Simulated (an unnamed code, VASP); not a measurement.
# InP: VASP beside the unnamed code

One calculation is typed for both programs; each brings its own data sets. How far apart do they land? Of the first pair: The structure shown is the start of the unnamed-code relaxation below; VASP solves that cell, so the two are compared at the walk's first step.

Calculated with the unnamed code; plane waves, with VASP 6.6.1 beside it; PBE.

### 1. Starting point

The structure is trigonal, space group R3m (No. 160). The conventional cell has a = 4.088 Å, b = 4.088 Å, c = 10.442 Å, α = 90.00°, β = 90.00°, γ = 120.00°. Nearest to P lie 4 In at 2.53 to 2.57 Å. In has 4 P at 2.53 to 2.57 Å nearest. Farther neighbours are not listed.

### 2. The unnamed code: relaxation, PBE

The unnamed code runs on its PAW soft_1 files.

The two programs are compared at the cell with which this relaxation starts, whose forces are those of its first step.

File input.yaml:

```yaml
crystal:
  lattice:
    - [0.0826179458, 2.9730819933, 2.9730819933]
    - [2.9730819933, 0.0826179458, 2.9730819933]
    - [2.9730819933, 2.9730819933, 0.0826179458]
  atoms:
    - { symbol: P, position: [0.7517381155, 0.7517381155, 0.7517381155] }
    - { symbol: In, position: [-0.0017381155, -0.0017381155, -0.0017381155] }
  conventional_axes: [[-1, 1, 0], [0, -1, 1], [1, 1, 1]]
kpoints:
  mp_grid: { grid: [20, 20, 20] }
hamiltonian:
  xc: pbe
  pseudopotentials: { kind: paw, paw: { folder: soft_1 } }
scf:
  occupations: { method: gaussian, width: 0.02 }
output:
  forces: true
  stress: true
  eigenvalues: true
relax:
  adjacent_minimum: "off"
  f_tol: 0.001
  max_steps: 60
  cell: { stress_tol: 0.01, fix: [a, b, gamma] }
```

Run with:

```bash
> dft run input.yaml --threads 4 --pin off --max-ram 10240MiB --backend cpu --events-out ev --progress --plain --runs-dir out
```

Numbers of over 12 decimals in the logs are rounded to 6 here.

The log of the run:

```text
Engine: dft, aarch64-unknown-linux-gnu
Pseudopotentials: kind: paw
Pseudopotential: P, paw, valence charge 5, recommended cutoff 420 eV (normal), soft_1/P.paw
Pseudopotential: In, paw, valence charge 13, recommended cutoff 420 eV (normal), soft_1/In.paw
Functional definition: PBE
  parameter kappa = 0.804
  parameter beta = 0.066725
  exchange = pbe_x(kappa = kappa, mu = beta*pi^2/3)
  correlation = pbe_c(beta = beta)
Crystal: 2 atoms, lattice volume = 50.369 Å³
Basis set: ecut = 420 eV, 965 PW (Γ), exchange–correlation on 60×60×60 points (8 copies of the dense FFT grid, shifted against one another)
Bands: 13, of which v1, the nominal top of the filled ones, is band 9 counted from 1 (8 counted from 0)
Symmetry: 6 space group operations
Space group: R3m (ITA 160), of the structure as read, at distance tolerance 3.7e-5 Å
k-points: 781 of 8000 (time reversal used)
Non-local potential: P, projectors of the file, l = 0: 2, l = 1: 2, l = 2: 1
Non-local potential: In, projectors of the file, l = 0: 2, l = 1: 2, l = 2: 2, l = 3: 1
PAW form: soft (Blöchl's): semilocal exchange-correlation on the pseudo side does not see the compensation charge
PAW one-centre angular grid: P, 110 points (default); XC on 64 Gauss nodes
PAW one-centre angular grid: In, 590 points (default); XC on 64 Gauss nodes
Initial density: superposition of atomic densities (chi_scale 0.1, normalization cell, long waves kept (reshape's long-wave potential 0.00 eV rms))
Initial wavefunctions: pseudopotential atomic-orbital guess
Functional: x = pbe(κ = 0.804, μ = 0.219515), c = pbe(β = 0.066725)
SCF iter   1: F=—  HF=-6354.263173 eV  |F-HF|=—  |Δ(HF+E_count)|=         —  Δρ=3.48e-2  dr2=8.81e-1  ethr=3.10e-3  ⟨swp⟩=6.6  Hψ=71841  notcnv=0
preconditioner: auto → none  [insulator: Δε(μ)=0.890 eV  Ē_g=14.489 eV  σ=0.020 eV  W_gap=1.00  n_scr=14 (ndim 8)  ℏωp=22.2 eV  f_vac=0.000  D(μ)=0.00/eV (n_scr^D=0)  ε∞_Penn≈3.3]
SCF iter   2: F=—  HF=-6354.043551 eV  |F-HF|=—  |Δ(HF+E_count)|=   2.20e-1  Δρ=1.59e-2  dr2=9.02e-2  ethr=3.10e-3  ⟨swp⟩=3.3  Hψ=24756  notcnv=0
SCF iter   3: F=—  HF=-6354.034808 eV  |F-HF|=—  |Δ(HF+E_count)|=   8.74e-3  Δρ=6.32e-3  dr2=1.46e-2  ethr=5.01e-4  ⟨swp⟩=2.5  Hψ=17559  notcnv=0
SCF iter   4: F=—  HF=-6354.034974 eV  |F-HF|=—  |Δ(HF+E_count)|=   1.65e-4  Δρ=1.05e-3  dr2=3.91e-4  ethr=8.12e-5  ⟨swp⟩=3.6  Hψ=20889  notcnv=0
SCF iter   5: F=—  HF=-6354.034888 eV  |F-HF|=—  |Δ(HF+E_count)|=   8.58e-5  Δρ=2.30e-4  dr2=1.24e-5  ethr=2.17e-6  ⟨swp⟩=2.0  Hψ=17663  notcnv=0
SCF iter   6: F=—  HF=-6354.034901 eV  |F-HF|=—  |Δ(HF+E_count)|=   1.30e-5  Δρ=3.13e-5  dr2=4.61e-7  ethr=6.91e-8  ⟨swp⟩=2.9  Hψ=17190  notcnv=0
SCF iter   7: F=-6354.034901 eV  HF=-6354.034901 eV  |F-HF|=5.44e-9  |Δ(HF+E_count)|=   4.04e-8  Δρ=8.46e-6  dr2=3.37e-8  ethr=5.56e-10  ⟨swp⟩=8.0  Hψ=56174  notcnv=0
SCF 1 converged in 7 iterations: F = -6354.034901 eV  dr2 = 3.37e-8
  greatest PAW one-centre occupation: 0.981 electrons in one spin orbital (limit 2), on the In atom at site 1 (counted from 0), in its partial waves of l = 2
relax step   1: F+E_penalty+E_count = -6354.03490092 eV  Δ(F+E_penalty+E_count) = +0.000e0 eV  max|allowed force component| = 6.313e-2 eV/Å  Δτ_max = 0.0000 Å  P = +3.325 GPa  Ω = 50.369 Å³  fix = [a, b, gamma]  reactions: a +4.758, b +4.758 GPa  (7 SCF iters, dr2 threshold 1.00e-7 eV, accepted)
[...]
relax step   2: F+E_penalty+E_count = -6354.03634218 eV  Δ(F+E_penalty+E_count) = -1.441e-3 eV  max|allowed force component| = 5.405e-3 eV/Å  Δτ_max = 0.0109 Å  P = +2.742 GPa  Ω = 50.728 Å³  energy of the carried Pulay correction = -4.007e-5 eV  fix = [a, b, gamma]  reactions: a +4.176, b +4.176 GPa  (5 SCF iters, dr2 threshold 2.00e-7 eV, accepted)
[...]
relax step   3: F+E_penalty+E_count = -6354.03638161 eV  Δ(F+E_penalty+E_count) = -3.944e-5 eV  max|allowed force component| = 4.650e-4 eV/Å  Δτ_max = 0.0012 Å  P = +2.830 GPa  Ω = 50.671 Å³  energy of the carried Pulay correction = -3.367e-5 eV  fix = [a, b, gamma]  reactions: a +4.247, b +4.247 GPa  (4 SCF iters, dr2 threshold 3.89e-8 eV, accepted)
[...]
relax step   4: F+E_penalty+E_count = -6354.03641655 eV  Δ(F+E_penalty+E_count) = -3.494e-5 eV  max|allowed force component| = 4.592e-4 eV/Å  Δτ_max = 0.0000 Å  P = +2.830 GPa  Ω = 50.671 Å³  fix = [a, b, gamma]  reactions: a +4.247, b +4.247 GPa  stress off target by 3.28e-3 GPa on what of the cell is left free  SCF on the basis re-selected at this cell (its energy is not comparable with the rows above)  (6 SCF iters)
basis re-selected at this cell: Δ(F+E_penalty+E_count) = -3.494e-5 eV, ΔP = +0.000 GPa vs the last step (what re-selecting the basis moved, of the pressure what is left beyond the Pulay correction that the steps carried, after the strain that the cell walked since its last selection, with what the two solves' SCF thresholds leave and, on support functions, any second-order correction that the steps lacked; it is no m [...]
SCF converged after 6 iterations
Free energy (F): -6354.036417 eV
Harris-Foulkes:  -6354.036417 eV  (|F-HF|=1.82e-12)
Internal energy: -6354.036417 eV  (E = F + TS)
E sigma→0 (E₀):  -6354.036417 eV
Fermi energy:    7.310585 eV
--- Per-component energies (eV) ---
  E_band       = -52.661387
  E_kinetic    = 287.587171
  E_local      = -1334.875795  (includes V_loc(G=0)·N_el)
  E_nonlocal   = 359.653234
  E_hartree    = 535.595700
  E_xc         = -215.423808
  E_vxc        = -149.921925  (∫ρ·V_xc dr)
  E_paw        = -4768.466281  (= ΣΔE_a)
  E_vpaw       = -286.295623  (= ΣTr[D̂ρ^β])
  E_aug_tail   = 0.000147  (compensation charges beyond the density's cutoff)
  E_ewald      = -1218.106784
  E_smearing   = -0.000000  (= −TS)
  E_closure    = -0.000000  (closes the sum)
  Σ components = -6354.036417   (vs F -6354.036417, Δ=0.00e0)
--- Forces (eV/Å), atoms counted from 1 ---
  atom   1  P      0.00045922     0.00045922     0.00045922
  atom   2  In    -0.00045925    -0.00045925    -0.00045925
  max |Σ_I F_I| component: 3.13e-8 eV/Å
--- Stress (GPa, compression-positive) ---
        2.830209      -1.416746      -1.416746
       -1.416746       2.830209      -1.416746
       -1.416746      -1.416746       2.830209
  P = ⅓ Tr σ = 2.8302 GPa (28.302 kbar)
--- Band table (eV; the first three rows and the last of 781) ---
  k-point 0: bands = [... 5 lower, -4.5220, 6.7093, 7.0590, 7.0590, 7.5617, 10.7804, 11.2177, 11.2177]
  k-point 1: bands = [... 5 lower, -4.4925, 6.5074, 6.7737, 7.0247, 7.9199, 10.8487, 11.2022, 11.2651]
  k-point 2: bands = [... 5 lower, -4.4051, 5.8451, 6.6434, 6.9296, 8.3240, 11.0201, 11.2266, 11.3925]
  k-point 780: bands = [... 5 lower, -2.9819, 1.1283, 6.1799, 6.1799, 8.8460, 11.9909, 11.9909, 14.0205]
--- Relaxed structure (3 steps of the walk, 3 accepted, 1 SCFs on fresh bases) ---
  F+E_penalty+E_count = -6354.03641655 eV   max|allowed force component| = 4.592e-4 eV/Å   (the final SCF, on the basis selected at the relaxed cell)
  cell:  # Å, volume = 50.6707 Å³
    - [0.094648, 2.985112, 2.985112]
    - [2.985112, 0.094648, 2.985112]
    - [2.985112, 2.985112, 0.094648]
  atoms:
    - { symbol: P, position: [0.752675, 0.752675, 0.752675] }
    - { symbol: In, position: [-0.00267455, -0.00267455, -0.00267455] }
```

It took 60 s on 4 threads of Arm Neoverse V1, shared host; peak memory 0.91 GiB.

### 3. VASP: single point, PBE, start cell, pair 1

The same cell, functional, mesh and smearing now go to VASP, with its own data sets.

Lines of VASP's logs that name or quote its potential files are left out.

File INCAR:

```
SYSTEM = InP
PREC = Accurate
ENCUT = 400
EDIFF = 1E-06
NELM = 120
ISMEAR = 0
SIGMA = 0.02
LREAL = .FALSE.
ALGO = Normal
GGA = PE
NBANDS = 15
LORBIT = 11
LWAVE = .FALSE.
LCHARG = .FALSE.
ISIF = 2
LASPH = .TRUE.
GGA_COMPAT = .FALSE.
EFERMI = MIDGAP
```

File POSCAR:

```
InP
1.0
    0.0826180000      2.9730820000      2.9730820000
    2.9730820000      0.0826180000      2.9730820000
    2.9730820000      2.9730820000      0.0826180000
P In
1 1
Direct
    0.7517380791      0.7517380791      0.7517380791
    0.9982618380      0.9982618380      0.9982618380
```

File KPOINTS:

```
Automatic mesh
0
Gamma
20 20 20
0 0 0
```

PAW data sets: P and In_d (PBE family, release 64).

Run with:

```bash
> mpirun -np 1 vasp_std
```

The log of the run:

```text
[banner, memory and clock lines left out]
running    1 mpi-ranks, on    1 nodes
 distrk:  each k-point on    1 cores,    1 groups
 distr:  one band on    1 cores,    1 groups

 POSCAR found type information on POSCAR P In
 POSCAR found :  2 types and       2 ions
 LDA part: xc-table for (Slater+PW92), standard interpolation
 POSCAR, INCAR and KPOINTS ok, starting setup
 FFT: planning ... GRIDC
 FFT: planning ... GRID_SOFT
 FFT: planning ... GRID
 WAVECAR not read
 entering main loop
       N       E                     dE             d eps       ncg     rms          rms(c)
DAV:   1     0.103099152353E+03    0.10310E+03   -0.73396E+03 23644   0.111E+03
DAV:   2    -0.194114977134E+01   -0.10504E+03   -0.10093E+03 25698   0.277E+02
DAV:   3    -0.861247943478E+01   -0.66713E+01   -0.66410E+01 30381   0.741E+01
DAV:   4    -0.878286920727E+01   -0.17039E+00   -0.17034E+00 30073   0.130E+01
DAV:   5    -0.879059352068E+01   -0.77243E-02   -0.77242E-02 35042   0.229E+00    0.568E+00
DAV:   6    -0.839459330156E+01    0.39600E+00   -0.65204E-01 37220   0.137E+01    0.345E+00
DAV:   7    -0.836561146684E+01    0.28982E-01   -0.17607E-01 32926   0.345E+00    0.126E+00
DAV:   8    -0.836590902184E+01   -0.29756E-03   -0.16112E-02 29941   0.160E+00    0.358E-01
DAV:   9    -0.836655501019E+01   -0.64599E-03   -0.15365E-03 30723   0.453E-01    0.169E-01
DAV:  10    -0.836667934857E+01   -0.12434E-03   -0.24438E-04 37375   0.189E-01    0.118E-01
DAV:  11    -0.836674803696E+01   -0.68688E-04   -0.78366E-05 27840   0.767E-02    0.239E-02
DAV:  12    -0.836675057189E+01   -0.25349E-05   -0.12796E-05 32208   0.533E-02    0.144E-02
DAV:  13    -0.836675097681E+01   -0.40492E-06   -0.12864E-06 23067   0.736E-03
   1 F= -.83667510E+01 E0= -.83667510E+01  d E =-.349171E-96
```

Hardware: 1 MPI rank of Intel Xeon Platinum 8375C at 2.90GHz (Ice Lake), shared host.

From OUTCAR (step 3):

```text
ion  position               nearest neighbor table
   1  0.752  0.752  0.752-   2 2.53   2 2.53   2 2.53   2 2.57
   2  0.998  0.998  0.998-   1 2.53   1 2.53   1 2.53   1 2.57

  LATTYP: Found a trigonal (rhomboedric) cell.
 ALAT       =     4.2053845117
 COS(alpha) =     0.5275849686

 Subroutine GETGRP returns: Found  6 space group operations
 (whereof  6 operations were pure point group operations)

The static configuration has the point symmetry C_3v.

 Found    781 irreducible k-points:

   k-points           NKPTS =    781   k-points in BZ     NKDIM =    781   number of bands    NBANDS=     15

   dimension x,y,z NGX =    28 NGY =   28 NGZ =   28
   dimension x,y,z NGXF=    56 NGYF=   56 NGZF=   56

   ENCUT  =  400.0 eV  29.40 Ry    5.42 a.u.   6.86  6.86  6.86*2*pi/ulx,y,z

   NELECT =      18.0000    total number of electrons

 k-points in reciprocal lattice and weights: Automatic mesh
   0.00000000  0.00000000  0.00000000       0.000
   0.05000000 -0.00000000 -0.00000000       0.001
   0.10000000 -0.00000000  0.00000000       0.001
   0.15000000  0.00000000 -0.00000000       0.001
   0.20000000 -0.00000000  0.00000000       0.001
   0.25000000  0.00000000  0.00000000       0.001
   0.30000000  0.00000000 -0.00000000       0.001
   0.35000000 -0.00000000 -0.00000000       0.001
   0.40000000 -0.00000000 -0.00000000       0.001
[...]
-0.45000000  0.50000000  0.45000000       0.001
   0.50000000  0.50000000  0.50000000       0.000

 average (electrostatic) potential at core
       1 -82.7366       2 -95.6522

 E-fermi :   5.5559

 k-point     1 :       0.0000    0.0000    0.0000
  band No.  band energies     occupation
    ...
      5      -8.8517      2.00000
      6      -6.3304      2.00000
      7       5.0024      2.00000
      8       5.2663      2.00000
      9       5.2663      2.00000
     10       5.8456      0.00000
     11       9.0207      0.00000
     12       9.4401      0.00000
     13       9.4401      0.00000
     14      13.7770      0.00000
    ...

 k-point     2 :       0.0500   -0.0000   -0.0000
  band No.  band energies     occupation
    ...
      5      -8.8517      2.00000
      6      -6.3008      2.00000
      7       4.7604      2.00000
      8       5.0305      2.00000
      9       5.2314      2.00000
     10       6.1942      0.00000
     11       9.0877      0.00000
     12       9.4267      0.00000
     13       9.4894      0.00000
     14      13.9381      0.00000
    ...

 k-point     3 :       0.1000   -0.0000    0.0000
  band No.  band energies     occupation
    ...
      5      -8.8515      2.00000
      6      -6.2127      2.00000
      7       4.0743      2.00000
      8       4.9185      2.00000
      9       5.1349      2.00000
     10       6.6018      0.00000
     11       9.2630      0.00000
     12       9.4501      0.00000
     13       9.6224      0.00000
     14      14.0326      0.00000
    ...

  Total        1.0177802      1.0177802      1.0177802     -0.4507892     -0.4507892     -0.4507892
  in kB       32.3742603     32.3742603     32.3742603    -14.3390165    -14.3390165    -14.3390165
  external PRESSURE =      32.3742603 kB  Pullay stress =       0.0000000 kB

  energy-cutoff  :      400.00
  volume of cell :       50.37
      direct lattice vectors                 reciprocal lattice vectors
     0.082618000  2.973082000  2.973082000    -0.175353149  0.170612066  0.170612066
     2.973082000  0.082618000  2.973082000     0.170612066 -0.175353149  0.170612066
     2.973082000  2.973082000  0.082618000     0.170612066  0.170612066 -0.175353149

 POSITION                                       TOTAL-FORCE (eV/Angst)
 -----------------------------------------------------------------------------------
      4.53206      4.53206      4.53206         0.061503      0.061503      0.061503
      6.01830      6.01830      6.01830        -0.061503     -0.061503     -0.061503
 -----------------------------------------------------------------------------------
    total drift:                                0.000298      0.000298      0.000298

  FREE ENERGIE OF THE ION-ELECTRON SYSTEM (eV)
  ---------------------------------------------------
  free  energy   TOTEN  =        -8.3667509768 eV

  energy  without entropy=       -8.3667509768  energy(sigma->0) =       -8.36675098

 total charge
# of ion       s       p       d       tot
------------------------------------------
    1        1.031   1.496   0.000   2.527
    2        0.828   0.766   9.900  11.494
--------------------------------------------------
tot          1.860   2.261   9.900  14.021

[... 3 further parts left out ...]
```

The run ends at a pressure of 3.24 GPa, with forces up to 0.11 eV/Å.

### 4. Differences

Known differences besides the potentials themselves: the cutoff is 420 eV in the unnamed code and 400 eV in VASP. Total energies have different zeros and are not compared.

Forces (eV/Å; atoms numbered as in POSCAR):

```
atom         unnamed x, y, z            VASP x, y, z
  P1     0.063, 0.063, 0.063     0.062, 0.062, 0.062
 In2  -0.063, -0.063, -0.063  -0.062, -0.062, -0.062
```

The forces differ by 1.6 meV/Å r.m.s., which is 2.7 % of the r.m.s. force of 0.061 eV/Å (both taken over all components).

### 5. The unnamed code: relaxation, PBE

This run makes the geometry at which the two programs are then compared. The cell compared in this pair holds 50.67 Å³, against 50.37 Å³ for the pair before.

The structure compared here is the end of the unnamed-code relaxation.

This is the run of step 2 again, met here at its other cell.

### 6. VASP: single point, PBE, cell relaxed in part, pair 2

The same cell, functional, mesh and smearing now go to VASP, with its own data sets.

INCAR, as its differences from that of step 3:

```diff
@@ -2,3 +2,3 @@
 PREC = Accurate
-ENCUT = 400
+ENCUT = 500
 EDIFF = 1E-06
```

File POSCAR:

```
InP
1.0
    0.0946483132      2.9851123607      2.9851123607
    2.9851123607      0.0946483132      2.9851123607
    2.9851123607      2.9851123607      0.0946483132
P In
1 1
Direct
    0.7526745531      0.7526745531      0.7526745531
    0.9973254469      0.9973254469      0.9973254469
```

KPOINTS is that of step 3.

Run with:

```bash
> mpirun -np 1 vasp_std
```

The log of the run:

```text
[... set-up lines as in an earlier step ...]
 entering main loop
       N       E                     dE             d eps       ncg     rms          rms(c)
DAV:   1     0.111737824335E+03    0.11174E+03   -0.82976E+03 23536   0.130E+03
DAV:   2    -0.113123059550E+01   -0.11287E+03   -0.10839E+03 25523   0.306E+02
DAV:   3    -0.858246235212E+01   -0.74512E+01   -0.74087E+01 30150   0.791E+01
DAV:   4    -0.878050663546E+01   -0.19804E+00   -0.19796E+00 29952   0.141E+01
[...]
DAV:  11    -0.836821447709E+01   -0.69584E-04   -0.76142E-05 27798   0.734E-02    0.221E-02
DAV:  12    -0.836821743686E+01   -0.29598E-05   -0.13245E-05 32236   0.540E-02    0.139E-02
DAV:  13    -0.836821789748E+01   -0.46063E-06   -0.13636E-06 23843   0.766E-03
   1 F= -.83682179E+01 E0= -.83682179E+01  d E =-.649061E-73
```

Parts of OUTCAR (step 6):

```text
  Total        0.8727891      0.8727891      0.8727891     -0.4494403     -0.4494403     -0.4494403
  in kB       27.5970756     27.5970756     27.5970756    -14.2110371    -14.2110371    -14.2110371
  external PRESSURE =      27.5970756 kB  Pullay stress =       0.0000000 kB

 POSITION                                       TOTAL-FORCE (eV/Angst)
 -----------------------------------------------------------------------------------
      4.56488      4.56488      4.56488        -0.000771     -0.000771     -0.000771
      6.04865      6.04865      6.04865         0.000771      0.000771      0.000771
 -----------------------------------------------------------------------------------
    total drift:                                0.000095      0.000095      0.000095

  FREE ENERGIE OF THE ION-ELECTRON SYSTEM (eV)
  ---------------------------------------------------
  free  energy   TOTEN  =        -8.3682178975 eV

  energy  without entropy=       -8.3682178975  energy(sigma->0) =       -8.36821790

[... 1 part as in an earlier step ...]

[... 2 further parts left out ...]
[key lines of the parts left out:]
E-fermi :   5.4801
```

The run ends at a pressure of 2.76 GPa, with forces up to 0.0013 eV/Å.

### 7. Differences

What differs besides the data sets and the points named for the pairs above, as far as they apply: the cutoff is 420 eV in the unnamed code and 500 eV in VASP; the unnamed code's pressure holds a Pulay correction, VASP's none. Total energies have different zeros and are not compared.

Compared:

```
              quantity  unnamed  VASP  difference
        pressure (GPa)    2.83   2.76       +0.07
gap on the k mesh (eV)   0.503  0.500      +0.003
```

A gap on the mesh is an upper bound, since the band edges may lie between its points.

### 8. Outcome

| Property | Result |
| --- | --- |
| r.m.s. force difference (single point, PBE, start cell, pair 1) | 1.6 meV/Å |
| difference in gap on the k mesh (single point, PBE, cell relaxed in part, pair 2) | 0.0029 eV |

In words: The r.m.s. force difference is 1.6 meV/Å (single point, PBE, start cell, pair 1), within the 12 meV/Å picked in this series as the mark of a large difference. How closely two codes agree says nothing of how well the functional describes the real material.

[Lines on the potential files, build, host, timing and source positions are cut from VASP's logs without a mark.]

[Logs are printed without paths, hosts, clocks, repeated set-up lines and the standing remarks that a program may print on its own settings, such as how far it seeks lower states.]

[Hosts, paths, dates, database ids (printed as entryN), source tags and the programs' standing remarks are cut or masked in the printed files.]

[VASP runs that did not converge can be left out without a line of their own.]
